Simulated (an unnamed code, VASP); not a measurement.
## SnTe: VASP beside the unnamed code

Wanted: the spread between two codes on one cell, functional and k mesh. The cell is taken from a series of runs on this material, whose earlier steps may have relaxed, scaled, displaced or heated it; both programs get it as it stands.

Method: plane waves, with VASP 6.6.1 beside it; PBE, in the unnamed code.

### Step 1. The structure

It takes space group Fm-3m (No. 225, cubic). Conventional cell: a = 6.410 Å, b = 6.410 Å, c = 6.410 Å, α = 90.00°, β = 90.00°, γ = 90.00°. Nearest to Sn lie 6 Te at 3.21 Å. Nearest to Te lie 6 Sn at 3.21 Å. Farther neighbours and most contacts between anions are not listed.

### Step 2. The unnamed code: zone-centre phonons, PBE

The unnamed code runs on its default PAW (the set named soft_2) files.

Second derivatives magnify differences that forces hide, and they need a tight electronic threshold.

File input.yaml:

```yaml
crystal:
  lattice:
    - [0.0, 3.2050552839, 3.2050552839]
    - [3.2050552839, 0.0, 3.2050552839]
    - [3.2050552839, 3.2050552839, 0.0]
  atoms:
    - { symbol: Sn, position: [0.0, 0.0, 0.0] }
    - { symbol: Te, position: [0.5, 0.5, 0.5] }
kpoints:
  mp_grid: { grid: [12, 12, 12] }
hamiltonian:
  xc: pbe
scf:
  occupations: { method: gaussian, width: 0.01 }
output:
  eigenvalues: true
phonons:
  method: dfpt
```

Started as:

```bash
$ dft run input.yaml --threads 8 --pin off --max-ram 14336MiB --backend cpu --events-out ev --progress --plain --runs-dir out
```

Numbers of over 12 decimals in the logs are rounded to 6 here.

Log:

```text
Engine: dft, aarch64-unknown-linux-gnu
Pseudopotentials: kind: paw
Pseudopotential: Sn, paw, valence charge 14, recommended cutoff 420 eV (normal), Sn.paw
Pseudopotential: Te, paw, valence charge 16, recommended cutoff 420 eV (normal), Te.paw
Functional definition: PBE
  parameter kappa = 0.804
  parameter beta = 0.066725
  exchange = pbe_x(kappa = kappa, mu = beta*pi^2/3)
  correlation = pbe_c(beta = beta)
Crystal: 2 atoms, lattice volume = 65.847 Å³
Basis set: ecut = 420 eV, 1243 PW (Γ), exchange–correlation on 64×64×64 points (8 copies of the dense FFT grid, shifted against one another)
Bands: 19, of which v1, the nominal top of the filled ones, is band 15 counted from 1 (14 counted from 0)
Symmetry: 48 space group operations
k-points: 163 of 1728 (irreducible under 8 space group operations, time reversal used)
Non-local potential: Sn, projectors of the file, l = 0: 2, l = 1: 2, l = 2: 2, l = 3: 2
Non-local potential: Te, projectors of the file, l = 0: 2, l = 1: 2, l = 2: 2, l = 3: 2
PAW form: soft (Blöchl's): semilocal exchange-correlation on the pseudo side does not see the compensation charge
PAW one-centre angular grid: Sn, 590 points (default); XC on 64 Gauss nodes
PAW one-centre angular grid: Te, 590 points (default); XC on 64 Gauss nodes
Initial density: superposition of atomic densities (neutral atoms: chi_scale 0, normalization atom), corrected by the library's trained network
Initial wavefunctions: pseudopotential atomic-orbital guess
Functional: x = pbe(κ = 0.804, μ = 0.219515), c = pbe(β = 0.066725)
SCF iter   1: F=—  HF=-13004.748382 eV  |F-HF|=—  |Δ(HF+E_count)|=         —  Δρ=5.48e-4  dr2=1.37e-4  ethr=1.77e-3  ⟨swp⟩=6.6  Hψ=16637  notcnv=0
preconditioner: auto → none  [insulator: Δε(μ)=0.053 eV  Ē_g=8.428 eV  σ=0.010 eV  W_gap=1.00  n_scr=14 (ndim 8)  ℏωp=14.5 eV  f_vac=0.013  D(μ)=0.00/eV (n_scr^D=0)  ε∞_Penn≈3.9]
SCF iter   2: F=—  HF=-13004.746798 eV  |F-HF|=—  |Δ(HF+E_count)|=   1.58e-3  Δρ=4.15e-4  dr2=7.55e-5  ethr=4.58e-7  ⟨swp⟩=3.0  Hψ=8783  notcnv=0
SCF iter   3: F=—  HF=-13004.746792 eV  |F-HF|=—  |Δ(HF+E_count)|=   5.80e-6  Δρ=2.33e-4  dr2=1.87e-5  ethr=2.52e-7  ⟨swp⟩=2.7  Hψ=5826  notcnv=0
SCF iter   4: F=—  HF=-13004.746826 eV  |F-HF|=—  |Δ(HF+E_count)|=   3.34e-5  Δρ=8.87e-5  dr2=4.71e-6  ethr=6.24e-8  ⟨swp⟩=2.0  Hψ=5932  notcnv=0
SCF iter   5: F=—  HF=-13004.746823 eV  |F-HF|=—  |Δ(HF+E_count)|=   3.01e-6  Δρ=6.28e-5  dr2=2.40e-6  ethr=1.57e-8  ⟨swp⟩=2.0  Hψ=4513  notcnv=0
SCF iter   6: F=—  HF=-13004.746821 eV  |F-HF|=—  |Δ(HF+E_count)|=   1.55e-6  Δρ=1.98e-5  dr2=2.23e-7  ethr=8.00e-9  ⟨swp⟩=2.0  Hψ=5537  notcnv=0
SCF iter   7: F=—  HF=-13004.746821 eV  |F-HF|=—  |Δ(HF+E_count)|=   1.59e-7  Δρ=7.21e-6  dr2=2.96e-8  ethr=7.43e-10  ⟨swp⟩=2.7  Hψ=6194  notcnv=0
SCF iter   8: F=—  HF=-13004.746821 eV  |F-HF|=—  |Δ(HF+E_count)|=   2.31e-8  Δρ=2.15e-6  dr2=2.70e-9  ethr=9.85e-11  ⟨swp⟩=2.0  Hψ=5533  notcnv=0
SCF iter   9: F=—  HF=-13004.746821 eV  |F-HF|=—  |Δ(HF+E_count)|=   2.27e-9  Δρ=2.56e-7  dr2=3.81e-11  ethr=9.01e-12  ⟨swp⟩=2.0  Hψ=5542  notcnv=0
SCF iter  10: F=-13004.746821 eV  HF=-13004.746821 eV  |F-HF|=1.82e-12  |Δ(HF+E_count)|=  2.91e-11  Δρ=5.36e-9  dr2=1.89e-14  ethr=1.00e-12  ⟨swp⟩=6.4  Hψ=14856  notcnv=0
SCF 1 converged in 10 iterations: F = -13004.746821 eV  dr2 = 1.89e-14
  greatest PAW one-centre occupation: 0.998 electrons in one spin orbital (limit 2), on the Te atom at site 1 (counted from 0), in its partial waves of l = 2
DFPT response loops at Γ: preconditioner auto → Kerker (q_TF=auto, 2.393 Å⁻¹) (partly filled bands, converged f_vac=0.013); β = 1.00, the filter's whole step (`scf.mixing.beta` (0.50) is not read by the response loops under this deck's `scf.mixing.preconditioner`; to damp them name `kerker` or `kerker_dos`, under which they read `scf.mixing.beta`, and type it under 1.00, their step now; both keys bind the ground state too); Broyden in place of MSR1
SCF converged after 10 iterations
Free energy (F): -13004.746821 eV
Harris-Foulkes:  -13004.746821 eV  (|F-HF|=1.82e-12)
Internal energy: -13004.746821 eV  (E = F + TS)
E sigma→0 (E₀):  -13004.746821 eV
Entropy (-TS):   -0.000000 eV (-0.000 meV/atom)
Fermi energy:    8.948525 eV
--- Per-component energies (eV) ---
  E_band       = -372.845708
  E_kinetic    = 364.912854
  E_local      = -2231.384668  (includes V_loc(G=0)·N_el)
  E_nonlocal   = -343.133473
  E_hartree    = 1383.474507
  E_xc         = -507.215123
  E_vxc        = -200.230051  (∫ρ·V_xc dr)
  E_paw        = -8795.387352  (= ΣΔE_a)
  E_vpaw       = -729.959171  (= ΣTr[D̂ρ^β])
  E_aug_tail   = -0.000205  (compensation charges beyond the density's cutoff)
  E_ewald      = -2876.013361
  E_smearing   = -0.000000  (= −TS)
  E_closure    = 0.000000  (closes the sum)
  Σ components = -13004.746821   (vs F -13004.746821, Δ=0.00e0)
--- Band table (eV; the first three rows and the last of 163) ---
  k-point 0: bands = [... 11 lower, 4.0547, 6.9221, 6.9221, 6.9221, 12.1695, 12.1695, 12.1695, 13.7927]
  k-point 1: bands = [... 11 lower, 3.7703, 6.9320, 6.9320, 7.1226, 11.8574, 11.8574, 11.8629, 13.7395]
  k-point 2: bands = [... 11 lower, 3.1138, 6.9649, 6.9649, 7.5348, 11.2023, 11.2023, 11.2132, 13.7783]
  k-point 162: bands = [... 11 lower, 1.7203, 4.4164, 4.4164, 8.1086, 9.7798, 13.5202, 13.5202, 14.8065]
--- Phonons (Γ-DFPT): 2 representative perturbations + reference, on 163 of 1728 k-points (Σ response iterations 6) ---
  k mesh reduced under 8 symmetry operations, with k and −k counted as one. Each operation leaves every solved perturbation unchanged. A smaller set is not used because it would not reduce the number of displacements times k-points to solve
  ASR residual: 1.185e-4 → 0.000e0 eV/Å²; symmetrization residual: 9.942e-5 eV/Å²
  ASR residual per site (eV/Å²): 8.38e-5 1.18e-4
  Γ frequencies (cm⁻¹): -43.28 -43.28 -43.28 0.00 0.00 0.00
  non-analytic LO–TO correction: not included (Born effective charges unavailable; polar crystals: no LO–TO splitting at Γ)
```

It took 16 s on 8 threads of Arm Neoverse N1, shared host; peak memory 0.94 GiB.

The column dr2 measures how far the density is from self-consistency, as an energy; F and HF (Harris–Foulkes) agree once it is small.

### Step 3. VASP: zone-centre phonons, PBE

The same cell, functional, mesh and smearing now go to VASP, with its own data sets.

Lines of VASP's logs that name or quote its potential files are left out.

File INCAR:

```
SYSTEM = SnTe
PREC = Accurate
ENCUT = 500
EDIFF = 1E-08
NELM = 120
ISMEAR = 0
SIGMA = 0.01
LREAL = .FALSE.
ALGO = Normal
GGA = PE
NBANDS = 16
LORBIT = 11
LWAVE = .FALSE.
LCHARG = .FALSE.
ISIF = 2
IBRION = 8
LASPH = .TRUE.
GGA_COMPAT = .FALSE.
KPAR = 2
```

File POSCAR:

```
SnTe
1.0
    0.0000000000      3.2050552839      3.2050552839
    3.2050552839      0.0000000000      3.2050552839
    3.2050552839      3.2050552839      0.0000000000
Sn Te
1 1
Direct
    0.0000000000      0.0000000000      0.0000000000
    0.5000000000      0.5000000000      0.5000000000
```

File KPOINTS:

```
Automatic mesh
0
Gamma
12 12 12
0 0 0
```

The projector-augmented-wave data sets are Sn_d and Te (PBE family, release 64).

Started as:

```bash
$ mpirun -np 2 vasp_std
```

Log:

```text
[banner, memory and clock lines left out]
running    2 mpi-ranks, on    1 nodes
 distrk:  each k-point on    1 cores,    2 groups
 distr:  one band on    1 cores,    1 groups

 POSCAR found type information on POSCAR SnTe
 POSCAR found :  2 types and       2 ions
 LDA part: xc-table for (Slater+PW92), standard interpolation
 POSCAR, INCAR and KPOINTS ok, starting setup
 FFT: planning ... GRIDC
 FFT: planning ... GRID_SOFT
 FFT: planning ... GRID
 WAVECAR not read
 entering main loop
       N       E                     dE             d eps       ncg     rms          rms(c)
DAV:   1     0.122579537445E+03    0.12258E+03   -0.93840E+03  2336   0.136E+03
DAV:   2     0.231663803082E+01   -0.12026E+03   -0.11783E+03  2584   0.350E+02
DAV:   3    -0.735465077721E+01   -0.96713E+01   -0.96392E+01  2904   0.867E+01
DAV:   4    -0.761957562811E+01   -0.26492E+00   -0.26489E+00  2824   0.157E+01
DAV:   5    -0.763167872945E+01   -0.12103E-01   -0.12103E-01  3448   0.306E+00    0.401E+00
DAV:   6    -0.756333599251E+01    0.68343E-01   -0.17073E-01  3008   0.268E+00    0.249E+00
DAV:   7    -0.756438580401E+01   -0.10498E-02   -0.55839E-02  2880   0.115E+00    0.859E-01
DAV:   8    -0.756530429908E+01   -0.91850E-03   -0.71123E-03  2872   0.706E-01    0.150E-01
DAV:   9    -0.756537138385E+01   -0.67085E-04   -0.71580E-04  3280   0.252E-01    0.419E-02
DAV:  10    -0.756538830175E+01   -0.16918E-04   -0.10466E-04  2848   0.797E-02    0.213E-02
DAV:  11    -0.756539602141E+01   -0.77197E-05   -0.33211E-05  2984   0.413E-02    0.204E-02
DAV:  12    -0.756539600625E+01    0.15162E-07   -0.16368E-06  2720   0.793E-03    0.113E-02
DAV:  13    -0.756539545129E+01    0.55496E-06   -0.35821E-07  2920   0.407E-03    0.400E-03
DAV:  14    -0.756539542202E+01    0.29265E-07   -0.34664E-07  3264   0.548E-03    0.149E-03
DAV:  15    -0.756539545333E+01   -0.31307E-07   -0.24443E-08  2720   0.923E-04    0.119E-03
DAV:  16    -0.756539550829E+01   -0.54955E-07   -0.18410E-09  1592   0.384E-04    0.120E-04
DAV:  17    -0.756539550563E+01    0.26557E-08   -0.29341E-10  1544   0.181E-04
   1 F= -.75653955E+01 E0= -.75653955E+01  d E =-.323556E-07
 Linear response reoptimize wavefunctions to high precision
DAV:   1    -0.756539550256E+01    0.30736E-08   -0.53490E-11  1624   0.725E-05
DAV:   2    -0.756539550260E+01   -0.40473E-10   -0.19199E-11  1496   0.410E-05
 Linear response DOF=           2
 Linear response progress:
  Degree of freedom:   1/  2
       N       E                     dE             d eps       ncg     rms          rms(c)
RMM:   1    -0.215535351906E+00   -0.21554E+00    0.25321E-01  6321   0.102E+01
RMM:   2    -0.220599035146E+00   -0.50637E-02   -0.12459E-02  9150   0.872E-01    0.741E-02
RMM:   3    -0.220425833293E+00    0.17320E-03   -0.99371E-04 10152   0.248E-01    0.396E-02
RMM:   4    -0.220093859852E+00    0.33197E-03   -0.84418E-05 10088   0.743E-02    0.956E-03
RMM:   5    -0.220051036909E+00    0.42823E-04   -0.87510E-06 10331   0.237E-02    0.393E-03
RMM:   6    -0.220051569384E+00   -0.53248E-06   -0.12980E-06 10144   0.844E-03    0.164E-03
RMM:   7    -0.220052896889E+00   -0.13275E-05   -0.32892E-07 10466   0.330E-03    0.645E-04
RMM:   8    -0.220049598278E+00    0.32986E-05    0.10277E-07 10248   0.147E-03    0.173E-04
RMM:   9    -0.220049909478E+00   -0.31120E-06    0.34970E-07 10721   0.613E-04    0.200E-04
RMM:  10    -0.220049848131E+00    0.61347E-07    0.40301E-07 10765   0.284E-04    0.152E-04
RMM:  11    -0.220049914306E+00   -0.66175E-07    0.36818E-07 11192   0.140E-04    0.237E-04
RMM:  12    -0.220049545278E+00    0.36903E-06    0.18620E-07 10179   0.937E-05    0.113E-04
RMM:  13    -0.220049440804E+00    0.10447E-06    0.95134E-08 10719   0.504E-05    0.472E-05
RMM:  14    -0.220049420323E+00    0.20481E-07    0.42084E-08 11037   0.260E-05    0.401E-05
RMM:  15    -0.220049343633E+00    0.76690E-07    0.25120E-08  9985   0.193E-05    0.967E-06
RMM:  16    -0.220049309823E+00    0.33810E-07    0.11585E-08 10597   0.137E-05    0.269E-06
RMM:  17    -0.220049311924E+00   -0.21011E-08    0.47299E-09  8432   0.927E-06    0.154E-06
 first order change of Fermi-energy   0.11053E-03
 force on displaced ion       1 direction 1 :   0.353   0.000   0.000
 Linear response progress:
  Degree of freedom:   2/  2
       N       E                     dE             d eps       ncg     rms          rms(c)
RMM:   1    -0.472210855480E-01   -0.47221E-01    0.68825E-02 11084   0.826E-01
RMM:   2    -0.479408031771E-01   -0.71972E-03   -0.19477E-03  9806   0.205E-01    0.567E-02
RMM:   3    -0.481695015181E-01   -0.22870E-03   -0.14653E-04  9945   0.577E-02    0.454E-02
RMM:   4    -0.485201027999E-01   -0.35060E-03   -0.28124E-05  9696   0.327E-02    0.591E-03
RMM:   5    -0.485436463527E-01   -0.23544E-04   -0.14854E-06 10119   0.839E-03    0.370E-03
RMM:   6    -0.485377643652E-01    0.58820E-05   -0.16719E-07  9869   0.253E-03    0.719E-04
RMM:   7    -0.485414504799E-01   -0.36861E-05   -0.62636E-09  9884   0.756E-04    0.211E-04
RMM:   8    -0.485408516044E-01    0.59888E-06    0.51035E-09 10031   0.240E-04    0.507E-05
RMM:   9    -0.485407203474E-01    0.13126E-06    0.18172E-07 10802   0.638E-05    0.314E-05
RMM:  10    -0.485408224326E-01   -0.10209E-06   -0.23831E-07 10224   0.199E-05    0.318E-06
RMM:  11    -0.485408419932E-01   -0.19561E-07    0.51200E-08 10589   0.716E-06    0.239E-06
RMM:  12    -0.485408344338E-01    0.75595E-08   -0.13577E-08  7689   0.392E-06    0.384E-07
 first order change of Fermi-energy   0.17604E-03
 force on displaced ion       2 direction 1 :   0.370   0.000   0.000
 Linear response finished
```

OUTCAR, selected parts (step 3):

```text
ion  position               nearest neighbor table
   1  0.000  0.000  0.000-   2 3.21   2 3.21   2 3.21   2 3.21   2 3.21   2 3.21
   2  0.500  0.500  0.500-   1 3.21   1 3.21   1 3.21   1 3.21   1 3.21   1 3.21

  LATTYP: Found a face centered cubic cell.
 ALAT       =     6.4101105678

 Subroutine GETGRP returns: Found 48 space group operations
 (whereof 48 operations were pure point group operations)

The static configuration has the point symmetry O_h .

 Found     72 irreducible k-points:

   k-points           NKPTS =     72   k-points in BZ     NKDIM =     72   number of bands    NBANDS=     16

   dimension x,y,z NGX =    36 NGY =   36 NGZ =   36
   dimension x,y,z NGXF=    72 NGYF=   72 NGZF=   72

   ENCUT  =  500.0 eV  36.75 Ry    6.06 a.u.   8.26  8.26  8.26*2*pi/ulx,y,z

   NELECT =      20.0000    total number of electrons

 k-points in reciprocal lattice and weights: Automatic mesh
   0.00000000  0.00000000  0.00000000       0.001
   0.08333333  0.00000000  0.00000000       0.005
   0.16666667  0.00000000  0.00000000       0.005
   0.25000000  0.00000000  0.00000000       0.005
   0.33333333  0.00000000  0.00000000       0.005
   0.41666667  0.00000000  0.00000000       0.005
   0.50000000  0.00000000  0.00000000       0.002
   0.08333333  0.08333333  0.00000000       0.003
   0.16666667  0.08333333  0.00000000       0.014
[...]
-0.33333333  0.50000000  0.16666667       0.007
  -0.25000000  0.50000000  0.25000000       0.003

 average (electrostatic) potential at core
       1-101.2054       2 -88.2952

  Total       -0.0078322     -0.0078322     -0.0078322      0.0000000      0.0000000      0.0000000
  in kB       -0.1905713     -0.1905713     -0.1905713      0.0000000      0.0000000      0.0000000
  external PRESSURE =      -0.1905713 kB  Pullay stress =       0.0000000 kB

  energy-cutoff  :      500.00
  volume of cell :       65.85
      direct lattice vectors                 reciprocal lattice vectors
     0.000000000  3.205055284  3.205055284    -0.156003549  0.156003549  0.156003549
     3.205055284  0.000000000  3.205055284     0.156003549 -0.156003549  0.156003549
     3.205055284  3.205055284  0.000000000     0.156003549  0.156003549 -0.156003549

 POSITION                                       TOTAL-FORCE (eV/Angst)
 -----------------------------------------------------------------------------------
      0.00000      0.00000      0.00000         0.000000     -0.000000     -0.000000
      3.20506      3.20506      3.20506        -0.000000      0.000000      0.000000
 -----------------------------------------------------------------------------------
    total drift:                               -0.000000      0.000000      0.000000

 Eigenvectors and eigenvalues of the dynamical matrix
 ----------------------------------------------------

   1 f  =    0.014191 THz     0.089164 2PiTHz    0.473359 cm-1     0.058689 meV
             X         Y         Z           dx          dy          dz
      0.000000  0.000000  0.000000     0.000000   -0.702707    0.000000
      3.205055  3.205055  3.205055     0.000000   -0.711479    0.000000

   2 f  =    0.014191 THz     0.089164 2PiTHz    0.473359 cm-1     0.058689 meV
             X         Y         Z           dx          dy          dz
      0.000000  0.000000  0.000000    -0.702707    0.000000    0.000000
      3.205055  3.205055  3.205055    -0.711479    0.000000    0.000000

   3 f  =    0.014191 THz     0.089164 2PiTHz    0.473359 cm-1     0.058689 meV
             X         Y         Z           dx          dy          dz
      0.000000  0.000000  0.000000     0.000000    0.000000   -0.702707
      3.205055  3.205055  3.205055     0.000000    0.000000   -0.711479

   4 f/i=    1.197715 THz     7.525463 2PiTHz   39.951461 cm-1     4.953348 meV
             X         Y         Z           dx          dy          dz
      0.000000  0.000000  0.000000     0.000000    0.711479    0.000000
      3.205055  3.205055  3.205055     0.000000   -0.702707    0.000000

   5 f/i=    1.197715 THz     7.525463 2PiTHz   39.951461 cm-1     4.953348 meV
             X         Y         Z           dx          dy          dz
      0.000000  0.000000  0.000000     0.000000    0.000000   -0.711479
      3.205055  3.205055  3.205055     0.000000    0.000000    0.702707

   6 f/i=    1.197715 THz     7.525463 2PiTHz   39.951461 cm-1     4.953348 meV
             X         Y         Z           dx          dy          dz
      0.000000  0.000000  0.000000    -0.711479    0.000000    0.000000
      3.205055  3.205055  3.205055     0.702707    0.000000    0.000000

 ELASTIC MODULI CONTR FROM IONIC RELAXATION (kBar)
 Direction    XX          YY          ZZ          XY          YZ          ZX
 --------------------------------------------------------------------------------
 XX           0.0000      0.0000      0.0000      0.0000      0.0000      0.0000
 YY           0.0000      0.0000      0.0000      0.0000      0.0000      0.0000
 ZZ           0.0000      0.0000      0.0000      0.0000      0.0000      0.0000
 XY           0.0000      0.0000      0.0000      0.0000      0.0000      0.0000
 YZ           0.0000      0.0000      0.0000      0.0000      0.0000      0.0000
 ZX           0.0000      0.0000      0.0000      0.0000      0.0000      0.0000
 --------------------------------------------------------------------------------
```

### Step 4. Comparison

Known differences besides the potentials themselves: the data sets hold 30 valence electrons in the unnamed code (on its default PAW (the set named soft_2) files) and 20 in VASP; the cutoff is 420 eV in the unnamed code and 500 eV in VASP. Total energies have different zeros and are not compared.

Both answers:

```tsv
quantity	unnamed code	VASP	difference
optical mode 1 to 3 (imaginary, printed as negative) (cm⁻¹)	-43.3	-40.0	-3.3
```

Modes are paired by rising frequency, not by their patterns, so a pair may set unlike modes beside each other; they are those without the splitting of longitudinal modes.

### Step 5. Results

| Property | Result |
| --- | --- |
| r.m.s. difference of the optical zone-centre modes, each program's sorted by frequency (zone-centre phonons, PBE) | 3.3 cm⁻¹ |

In words: The r.m.s. difference of the optical zone-centre modes, each program's sorted by frequency is 3.3 cm⁻¹ (zone-centre phonons, PBE). The data sets hold unlike numbers of valence electrons (30 in the unnamed code and 20 in VASP), so part of the differences may come from the potentials. Such differences can come from data sets, numerical settings and the points named under the comparisons, not from the functional's error against experiment.

[Lines on the potential files, build, host, timing and source positions are cut from VASP's logs without a mark.]

[Logs are printed without paths, hosts, clocks, repeated set-up lines and the standing remarks that a program may print on its own settings, such as how far it seeks lower states.]

[Hosts, paths, dates, database ids (printed as entryN), source tags and the programs' standing remarks are cut or masked in the printed files.]

[VASP runs that did not converge can be left out without a line of their own.]
